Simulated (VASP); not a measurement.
# NaGa4 (NaGa4 (I4/mmm)) (I4/mmm) in VASP: relaxation of cell and atoms with PBEsol

Aim: the relaxation of cell and atoms of NaGa4 (NaGa4 (I4/mmm)) with PBEsol.

Program: VASP 6.6.1. These are calculated values, not measurements. Logs are shortened: lines on timing, memory, paths and dates and some standing lists are left out, and cuts for length are marked.

## (1) The cell of the first run

Symmetry: I4/mmm, No. 139, tetragonal system. The conventional cell has a = 4.193 Å, b = 4.193 Å, c = 11.127 Å, α = 90.00°, β = 90.00°, γ = 90.00°. Na (site symmetry 4/mmm) has 16 Ga at 3.21 to 3.48 Å and 4 Na at 4.19 Å within 4.2 Å. Ga (site symmetry -4m2) has 8 Ga at 2.61 to 2.97 Å within 3.4 Å. Ga (site symmetry 4mm) has 5 Ga at 2.46 to 2.61 Å and 4 Na at 3.21 Å within 3.3 Å.

## (2) Relaxation of cell and atoms, PBEsol

The input, INCAR:

```
SYSTEM = NaGa4
ALGO = Normal
EDIFF = 1E-6
EDIFFG = -0.01
ENCUT = 600
GGA = PS
IBRION = 2
ISIF = 3
ISMEAR = -1
KPAR = 4
LASPH = .True.
LCHARG = .False.
LREAL = .False.
LWAVE = .False.
NELM = 80
NSW = 80
PREC = Accurate
SIGMA = 0.05
```

The input, KPOINTS:

```
k-points
0
Gamma
  13 13 13
  0 0 0
```

The input, POSCAR:

```
NaGa4
1.0
   -2.0966284000      2.0966284000      5.5636172000
    2.0966284000     -2.0966284000      5.5636172000
    2.0966284000      2.0966284000     -5.5636172000
Na Ga
1 4
Direct
    0.0000000000      0.0000000000      0.0000000000
    0.7500000000      0.2500000000      0.5000000000
    0.3893335000      0.3893335000      0.0000000000
    0.6106665000      0.6106665000      0.0000000000
    0.2500000000      0.7500000000      0.5000000000
```

Potentials or basis: VASP PAW PBE potentials, release 64 (Na_pv, Ga_d).

Run with:

```sh
cat potpaw_PBE.64/Na_pv/POTCAR potpaw_PBE.64/Ga_d/POTCAR > POTCAR
mpirun -np 4 vasp_std > vasp.out
```

OUTCAR:

```text
SYSTEM = NaGa4
   EDIFF = 1E-6
   EDIFFG = -0.01
   ENCUT = 600
   GGA = PS
   IBRION = 2
   ISIF = 3
   ISMEAR = -1
   LASPH = .True.
   LREAL = .False.
   NELM = 80
   NSW = 80
   PREC = Accurate

 ion  position               nearest neighbor table
   1  0.000  0.000  0.000-
   2  0.750  0.250  0.500-   3 2.61   4 2.61   3 2.61   4 2.61
   3  0.389  0.389  0.000-   4 2.46   2 2.61   5 2.61   5 2.61   2 2.61
   4  0.611  0.611  0.000-   3 2.46   2 2.61   5 2.61   2 2.61   5 2.61
   5  0.250  0.750  0.500-   3 2.61   4 2.61   3 2.61   4 2.61

  LATTYP: Found a body centered tetragonal cell.
 ALAT       =     4.1932568000
 C/A-ratio  =     2.6536019449

  Lattice vectors:

 A1 = (  -2.0966284000,   2.0966284000,   5.5636172000)
 A2 = (   2.0966284000,  -2.0966284000,   5.5636172000)
 A3 = (   2.0966284000,   2.0966284000,  -5.5636172000)

Analysis of symmetry for initial positions (statically):
=====================================================================
 Subroutine PRICEL returns:
 Original cell was already a primitive cell.

 Routine SETGRP: Setting up the symmetry group for a
 body centered tetragonal supercell.

 Subroutine GETGRP returns: Found 16 space group operations
 (whereof 16 operations were pure point group operations)
 out of a pool of 16 trial point group operations.

The static configuration has the point symmetry D_4h.

Analysis of symmetry for dynamics (positions and initial velocities):
=====================================================================
 Subroutine PRICEL returns:
 Original cell was already a primitive cell.

 Routine SETGRP: Setting up the symmetry group for a
 body centered tetragonal supercell.

 Subroutine GETGRP returns: Found 16 space group operations
 (whereof 16 operations were pure point group operations)
 out of a pool of 16 trial point group operations.

The dynamic configuration has the point symmetry D_4h.

 Subroutine INISYM returns: Found 16 space group operations
 (whereof 16 operations are pure point group operations),
 and found     1 'primitive' translations

----------------------------------------------------------------------------------------

                                     Primitive cell

  volume of cell :      97.8273

  direct lattice vectors                    reciprocal lattice vectors
    -2.096628400  2.096628400  5.563617200     0.000000000  0.238478120  0.089869591
     2.096628400 -2.096628400  5.563617200     0.238478120  0.000000000  0.089869591
     2.096628400  2.096628400 -5.563617200     0.238478120  0.238478120  0.000000000

  length of vectors
     6.304406209  6.304406209  6.304406209     0.254849676  0.254849676  0.337258992

  position of ions in fractional coordinates (direct lattice)
     0.000000000  0.000000000  0.000000000
     0.750000000  0.250000000  0.500000000
     0.389333500  0.389333500  0.000000000
     0.610666500  0.610666500  0.000000000
     0.250000000  0.750000000  0.500000000

  ion indices of the primitive-cell ions
   primitive index   ion index
                 1           1
                 2           2
                 3           3
                 4           4
                 5           5

----------------------------------------------------------------------------------------

 KPOINTS: k-points

Automatic generation of k-mesh.
 Grid dimensions read from file:
 generate k-points for:   13   13   13

 Generating k-lattice:

  Cartesian coordinates                     Fractional coordinates (reciprocal lattice)
     0.000000000  0.018344471  0.006913045     0.076923077  0.000000000  0.000000000
     0.018344471  0.000000000  0.006913045     0.000000000  0.076923077  0.000000000
     0.018344471  0.018344471  0.000000000     0.000000000  0.000000000  0.076923077

  Length of vectors
     0.019603821  0.019603821  0.025942999

  Shift w.r.t. Gamma in fractional coordinates (k-lattice)
     0.000000000  0.000000000  0.000000000

 Subroutine IBZKPT returns following result:
 ===========================================

 Found    196 irreducible k-points:

 Following reciprocal coordinates:
            Coordinates               Weight
  0.000000  0.000000  0.000000      1.000000
  0.076923  0.000000 -0.000000      8.000000
  0.153846  0.000000  0.000000      8.000000
  0.230769  0.000000  0.000000      8.000000
  0.307692  0.000000  0.000000      8.000000
  0.384615 -0.000000  0.000000      8.000000
[... 16 lines left out ...]
  0.384615  0.153846  0.000000     16.000000
  0.461538  0.153846  0.000000     16.000000
 [... further k-points ...]
   k-points           NKPTS =    196   k-points in BZ     NKDIM =    196   number of bands    NBANDS=     35
   number of dos      NEDOS =    301   number of ions     NIONS =      5
   total plane-waves  NPLWV = 125000
   dimension x,y,z NGX =    50 NGY =   50 NGZ =   50
   dimension x,y,z NGXF=   100 NGYF=  100 NGZF=  100
   ions per type =               1   4
   NGX,Y,Z   is equivalent  to a cutoff of  13.18, 13.18, 13.18 a.u.
   NGXF,Y,Z  is equivalent  to a cutoff of  26.37, 26.37, 26.37 a.u.
 SYSTEM =  NaGa4
   PREC   = accura    normal or accurate (medium, high low for compatibility)
   ISTART =      0    job   : 0-new  1-cont  2-samecut
   ICHARG =      2    charge: 1-file 2-atom 10-const
   ISPIN  =      1    spin polarized calculation?
   LNONCOLLINEAR =      F non collinear calculations
   LSORBIT =      F    spin-orbit coupling
   LASPH  =      T    aspherical Exc in radial PAW
   ENCUT  =  600.0 eV  44.10 Ry    6.64 a.u.  12.59 12.59 12.59*2*pi/ulx,y,z
   NELM   =     80;   NELMIN=  2; NELMDL= -5     # of ELM steps
   EDIFF  = 0.1E-05   stopping-criterion for ELM
   LREAL  =      F    real-space projection
   EDIFFG = -.1E-01   stopping-criterion for IOM
   NSW    =     80    number of steps for IOM
   IBRION =      2    ionic relax: 0-MD 1-quasi-New 2-CG
   NFREE  =      1    steps in history (QN), initial steepest desc. (CG)
   ISIF   =      3    stress and relaxation
   ISYM   =      2    0-nonsym 1-usesym 2-fastsym
   POTIM  = 0.5000    time-step for ionic-motion
   TEBEG  =    0.0;   TEEND  =   0.0 temperature during run
   PSTRESS=    0.0 pullay stress
   NELECT =      59.0000    total number of electrons
   NUPDOWN=      -1.0000    fix difference up-down
   EMIN   =  10.00;   EMAX   =-10.00  energy-range for DOS
   EFERMI =   0.00;   METHOD = LEGACY
   ISMEAR =    -1;   SIGMA  =   0.05  broadening in eV -4-tet -1-fermi 0-gaus
   EFERMI_NEDOS =   21; number of points for ismear=-14 and -15
   IALGO  =     38    algorithm
   IMIX   =      4    mixing-type and parameters
     AMIX     =   0.40;   BMIX     =  1.00
     AMIX_MAG =   1.60;   BMIX_MAG =  1.00
  volume/ion in A,a.u.               =      19.57       132.03
  Fermi-wavevector in a.u.,A,eV,Ry     =   1.383159  2.613792 26.029699  1.913129
  Thomas-Fermi vector in A             =   2.507783
   LORBIT       =      0    0 simple, 1 ext, 2 COOP (PROOUT), +10 PAW based schemes
   GGA     = PS    functional components
   LHFCALC =     F    Hartree Fock is set to
   AEXX    =    0.0000 exact exchange contribution
   IVDW    =     0    specifies the selected vdW correction
   LEPSILON=     F    determine dielectric tensor
   LRPA    =     F    only Hartree local field effects (RPA)
 conjugate gradient relaxation of ions
 non-spin polarized calculation
  energy-cutoff  :      600.00
  volume of cell :       97.83
 maximum number of plane-waves:      3291
   NGX = 25   NGY = 25   NGZ = 25

--------------------------------------- Ionic step        1  -------------------------------------------

 number of electron      59.0000005 magnetization

 Free energy of the ion-electron system (eV)
  ---------------------------------------------------
  ext. energy  EPLUGINS =         0.00000000
  ---------------------------------------------------
  free energy    TOTEN  =       -15.54251065 eV

  energy without entropy =      -15.53348284  energy(sigma->0) =      -15.53799675

------------------------ aborting loop because EDIFF is reached ----------------------------------------

  FORCE on cell =-STRESS in cart. coord.  units (eV):
  Direction    XX          YY          ZZ          XY          YZ          ZX
  --------------------------------------------------------------------------------------
  -------------------------------------------------------------------------------------
  Total       -0.1405494     -0.1405494      0.1913952      0.0000000      0.0000000      0.0000000
  in kB       -2.3018632     -2.3018632      3.1345952      0.0000000      0.0000000      0.0000000
  external PRESSURE =      -0.4897104 kB  Pullay stress =       0.0000000 kB
[... 180 lines left out ...]
  energy  without entropy=      -15.5350621616  energy(sigma->0) =      -15.53924416

--------------------------------------- Ionic step        6  -------------------------------------------

 number of electron      59.0000010 magnetization

 Free energy of the ion-electron system (eV)
  ---------------------------------------------------
  ext. energy  EPLUGINS =         0.00000000
  ---------------------------------------------------
  free energy    TOTEN  =       -15.54342048 eV

  energy without entropy =      -15.53512818  energy(sigma->0) =      -15.53927433

 E-fermi :   4.4172     XC(G=0): -10.3109

 val. band max:        4.3861571244   @ k =  -0.0769  -0.2308   0.0769
 cond. band min:       4.4195429597   @ k =  -0.3077  -0.3846   0.1538
 fundamental gap:      0.0333858353
 Fermi energy:         4.4171757884

 k-point     1 :       0.0000    0.0000    0.0000
  band No.  band energies     occupation
      1     -19.8019      2.00000
      2     -19.7940      2.00000
      3     -19.7940      2.00000
      4     -10.6912      2.00000
      5     -10.6762      2.00000
      6     -10.6711      2.00000
[... 901 lines left out ...]
     34       8.2377      0.00000
     35       8.7470      0.00000

 [... further k-points ...]

------------------------ aborting loop because EDIFF is reached ----------------------------------------

  FORCE on cell =-STRESS in cart. coord.  units (eV):
  Direction    XX          YY          ZZ          XY          YZ          ZX
  --------------------------------------------------------------------------------------
  -------------------------------------------------------------------------------------
  Total        0.0370087      0.0370087     -0.0062590      0.0000000      0.0000000      0.0000000
  in kB        0.6074371      0.6074371     -0.1027311      0.0000000      0.0000000      0.0000000
  external PRESSURE =       0.3707143 kB  Pullay stress =       0.0000000 kB
[... 20 lines left out ...]
  FREE ENERGIE OF THE ION-ELECTRON SYSTEM (eV)
  ---------------------------------------------------
  free  energy   TOTEN  =       -15.5434204759 eV

  energy  without entropy=      -15.5351281782  energy(sigma->0) =      -15.53927433

 reached required accuracy - stopping structural energy minimisation
```

It took 25 min on 4 MPI ranks of Intel Xeon Platinum 8488C (Sapphire Rapids), shared host; peak memory 0.83 GiB.

What came out:

| Quantity | Value |
| --- | --- |
| Free energy | -15.5434 eV |
| Relaxed volume | 19.52 Å³/atom |
| Relaxed cell | a = 6.322 Å, b = 6.322 Å, c = 6.322 Å, α = 141.40°, β = 141.40°, γ = 55.73° |
| Space group after relaxing (to 0.05 Å) | I4/mmm (No. 139) |
| Energy gained by relaxing | 0.2 meV/atom |
| Ionic steps | 6 |
| Pressure after relaxing | 0.0 GPa |
| Largest force after relaxing | 0.007 eV/Å |

Forces on the atoms (eV/Å):
```
Na   0.000  0.000  0.000
Ga   0.000  0.000  0.000
Ga   0.000  0.000  0.007
Ga   0.000  0.000 -0.007
Ga   0.000  0.000  0.000
```

The path:
| step | energy change (eV) | largest force (eV/Å) | pressure (GPa) | volume (Å³) |
| --- | --- | --- | --- | --- |
| 1 | 0.0000 | 0.0267 | -0.05 | 97.83 |
| 2 | -0.0006 | 0.0180 | 0.06 | 97.74 |
| 3 | -0.0008 | 0.0135 | 0.05 | 97.69 |
| 4 | -0.0008 | 0.0023 | 0.00 | 97.57 |
| 5 | -0.0009 | 0.0103 | -0.06 | 97.64 |
| 6 | -0.0009 | 0.0068 | 0.04 | 97.61 |

Final structure:
```cif
data_structure
_symmetry_space_group_name_H-M 'P 1'
_symmetry_Int_Tables_number 1
_cell_length_a 6.3223
_cell_length_b 6.3223
_cell_length_c 6.3223
_cell_angle_alpha 141.402
_cell_angle_beta 141.402
_cell_angle_gamma 55.731
_cell_volume 97.61
loop_
_atom_site_label
_atom_site_type_symbol
_atom_site_fract_x
_atom_site_fract_y
_atom_site_fract_z
_atom_site_occupancy
Na1 Na 0.00000 0.00000 0.00000 1
Ga1 Ga 0.75000 0.25000 0.50000 1
Ga2 Ga 0.38962 0.38962 0.00000 1
Ga3 Ga 0.61038 0.61038 0.00000 1
Ga4 Ga 0.25000 0.75000 0.50000 1
```

Levels at points of the mesh, in eV from the Fermi level:
```csv
k point,band 27,band 28,band 29,band 30,band 31,band 32,band 33,band 34
"(0.00, 0.00, 0.00)",-1.78,-1.60,-1.60,1.02,1.02,1.72,2.34,3.42
```

Caveat: the PAW data sets were made with another functional, which shifts forces and pressure a little.
